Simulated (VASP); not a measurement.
# CdPbS2 (P4/mmm) in VASP: further runs, part 2 of 2

VASP 6.6.1.

**3. Single point, r2SCAN**

Contents of POSCAR:

```
CdPbS2
1.0
    4.0915810000      0.0000000000      0.0000000000
    0.0000000000      4.0915810000      0.0000000000
    0.0000000000      0.0000000000      5.7944270000
Cd Pb S
1 1 2
Direct
    0.0000000000      0.0000000000      0.0000000000
    0.5000000000      0.5000000000      0.5000000000
    0.0000000000      0.0000000000      0.5000000000
    0.5000000000      0.5000000000      0.0000000000
```

Contents of INCAR.step1:

```
SYSTEM = CdPbS2
ALGO = Normal ; EDIFF = 1E-5
ENCUT = 550 ; GGA = PE
GGA_COMPAT = .FALSE. ; ISMEAR = -1
LASPH = .TRUE. ; LCHARG = .FALSE.
LREAL = .FALSE. ; LWAVE = .TRUE.
NBANDS = 27 ; NELM = 120
PREC = Accurate ; SIGMA = 0.05
```

Contents of INCAR.step2:

```
SYSTEM = CdPbS2
ALGO = Normal ; EDIFF = 1E-6
ENCUT = 550 ; GGA_COMPAT = .FALSE.
ISIF = 2 ; ISMEAR = -1
ISTART = 1 ; LASPH = .TRUE.
LCHARG = .TRUE. ; LELF = .TRUE.
LMIXTAU = .TRUE. ; LREAL = .FALSE.
LVHAR = .TRUE. ; LWAVE = .FALSE.
METAGGA = R2SCAN ; NBANDS = 27
NELM = 120 ; PREC = Accurate
SIGMA = 0.05
```

Contents of KPOINTS:

```
k-points
0
G
  2 2 2
  0 0 0
```

Potentials or basis: VASP PAW PBE potentials, release 64 (Cd, Pb_d, S).

The run is started by

```bash
> cat potpaw_PBE.64/Cd/POTCAR potpaw_PBE.64/Pb_d/POTCAR potpaw_PBE.64/S/POTCAR > POTCAR
> cp INCAR.step1 INCAR
> mpirun -np 1 vasp_std > vasp.out
> cp INCAR.step2 INCAR
> mpirun -np 1 vasp_std > vasp.out
```

OUTCAR:

```text
SYSTEM = CdPbS2
   EDIFF = 1E-6
   ENCUT = 550
   ISIF = 2
   ISMEAR = -1
   ISTART = 1
   LASPH = .TRUE.
   LREAL = .FALSE.
   METAGGA = R2SCAN
   NELM = 120
   PREC = Accurate

 ion  position               nearest neighbor table
   1  0.000  0.000  0.000-   4 2.89   4 2.89   4 2.89   4 2.89   3 2.90   3 2.90
   2  0.500  0.500  0.500-   3 2.89   3 2.89   3 2.89   3 2.89   4 2.90   4 2.90
   3  0.000  0.000  0.500-   2 2.89   2 2.89   2 2.89   2 2.89   1 2.90   1 2.90
   4  0.500  0.500  0.000-   1 2.89   1 2.89   1 2.89   1 2.89   2 2.90   2 2.90

  LATTYP: Found a simple tetragonal cell.
 ALAT       =     4.0915810000
 C/A-ratio  =     1.4161828887

  Lattice vectors:

 A1 = (   4.0915810000,   0.0000000000,   0.0000000000)
 A2 = (   0.0000000000,   4.0915810000,   0.0000000000)
 A3 = (   0.0000000000,   0.0000000000,   5.7944270000)

Analysis of symmetry for initial positions (statically):
=====================================================================
 Subroutine PRICEL returns:
 Original cell was already a primitive cell.

 Routine SETGRP: Setting up the symmetry group for a
 simple tetragonal supercell.

 Subroutine GETGRP returns: Found 16 space group operations
 (whereof 16 operations were pure point group operations)
 out of a pool of 16 trial point group operations.

The static configuration has the point symmetry D_4h.

Analysis of symmetry for dynamics (positions and initial velocities):
=====================================================================
 Subroutine PRICEL returns:
 Original cell was already a primitive cell.

 Routine SETGRP: Setting up the symmetry group for a
 simple tetragonal supercell.

 Subroutine GETGRP returns: Found 16 space group operations
 (whereof 16 operations were pure point group operations)
 out of a pool of 16 trial point group operations.

The dynamic configuration has the point symmetry D_4h.

[... 100 lines left out ...]
   IALGO  =     38    algorithm
   IMIX   =      4    mixing-type and parameters
     AMIX     =   0.40;   BMIX     =  1.00
     AMIX_MAG =   1.60;   BMIX_MAG =  1.00
  volume/ion in A,a.u.               =      24.25       163.66
  Fermi-wavevector in a.u.,A,eV,Ry     =   1.197857  2.263622 19.522485  1.434862
  Thomas-Fermi vector in A             =   2.333761
   LORBIT       =      0    0 simple, 1 ext, 2 COOP (PROOUT), +10 PAW based schemes
   METAGGA = R2SCAN    functional components
   LHFCALC =     F    Hartree Fock is set to
   AEXX    =    0.0000 exact exchange contribution
   IVDW    =     0    specifies the selected vdW correction
   LEPSILON=     F    determine dielectric tensor
   LRPA    =     F    only Hartree local field effects (RPA)
 non-spin polarized calculation
  energy-cutoff  :      550.00
  volume of cell :       97.00
 maximum number of plane-waves:      2856
 NGX is ok and might be reduce to    32
   NGX = 15   NGY = 15   NGZ = 23

 number of electron      37.9999991 magnetization

 Free energy of the ion-electron system (eV)
  ---------------------------------------------------
  ext. energy  EPLUGINS =         0.00000000
  ---------------------------------------------------
  free energy    TOTEN  =       -93.69988812 eV

  energy without entropy =      -93.69830579  energy(sigma->0) =      -93.69909695

 E-fermi :   4.4813     XC(G=0): -10.3464

 val. band max:        4.2302578049   @ k =   0.0000   0.0000   0.0000
 cond. band min:       4.7454836700   @ k =   0.5000   0.0000   0.5000
 fundamental gap:      0.5152258651
 Fermi energy:         4.4813322932

 k-point     1 :       0.0000    0.0000    0.0000
  band No.  band energies     occupation
      1     -13.8649      2.00000
      2     -13.8545      2.00000
      3     -13.8009      2.00000
      4     -13.7482      2.00000
      5     -13.7482      2.00000
      6      -9.8541      2.00000
[... 169 lines left out ...]
     26      10.6613      0.00000
     27      13.8937      0.00000

------------------------ aborting loop because EDIFF is reached ----------------------------------------

  FORCE on cell =-STRESS in cart. coord.  units (eV):
  Direction    XX          YY          ZZ          XY          YZ          ZX
  --------------------------------------------------------------------------------------
  -------------------------------------------------------------------------------------
  Total        1.5108586      1.5108586     -3.0064895      0.0000000      0.0000000     -0.0000000
  in kB       24.9540829     24.9540829    -49.6566558      0.0000000      0.0000000     -0.0000000
  external PRESSURE =       0.0838366 kB  Pullay stress =       0.0000000 kB

 VOLUME and BASIS-vectors are now :
 -----------------------------------------------------------------------------
  energy-cutoff  :      550.00
  volume of cell :       97.00
      direct lattice vectors                 reciprocal lattice vectors
     4.091581000  0.000000000  0.000000000     0.244404302  0.000000000  0.000000000
     0.000000000  4.091581000  0.000000000     0.000000000  0.244404302  0.000000000
     0.000000000  0.000000000  5.794427000     0.000000000  0.000000000  0.172579618

 POSITION                                       TOTAL-FORCE (eV/Angst)
 -----------------------------------------------------------------------------------
      0.00000      0.00000      0.00000         0.000000      0.000000      0.000000
      2.04579      2.04579      2.89721         0.000000      0.000000      0.000000
      0.00000      0.00000      2.89721         0.000000      0.000000      0.000000
      2.04579      2.04579      0.00000         0.000000      0.000000      0.000000
 -----------------------------------------------------------------------------------
    total drift:                                0.000000      0.000000     -0.000000

  FREE ENERGIE OF THE ION-ELECTRON SYSTEM (eV)
  ---------------------------------------------------
  free  energy   TOTEN  =       -93.6998881164 eV

  energy  without entropy=      -93.6983057923  energy(sigma->0) =      -93.69909695
```

It took 1.7 min on 1 thread of Intel Xeon 8259CL, shared host; peak memory 0.23 GiB.

Results:

```
Free energy            : -93.6999 eV
Pressure               : 0.0 GPa
Band gap on the k mesh : zero (bands 19 and 20 overlap by 0.55 eV)
```

Caveat: the k points lie up to 0.77 Å⁻¹ apart, too coarse for converged energies and pressures of a metal; semilocal functionals underestimate gaps, and a narrow one can read as zero; the PAW data sets were made with another functional, which shifts forces and pressure a little; spin-orbit coupling is left out, which moves the levels of the heavy elements.

The gap in the log of VASP goes by the Fermi energy; the results here count the filled bands.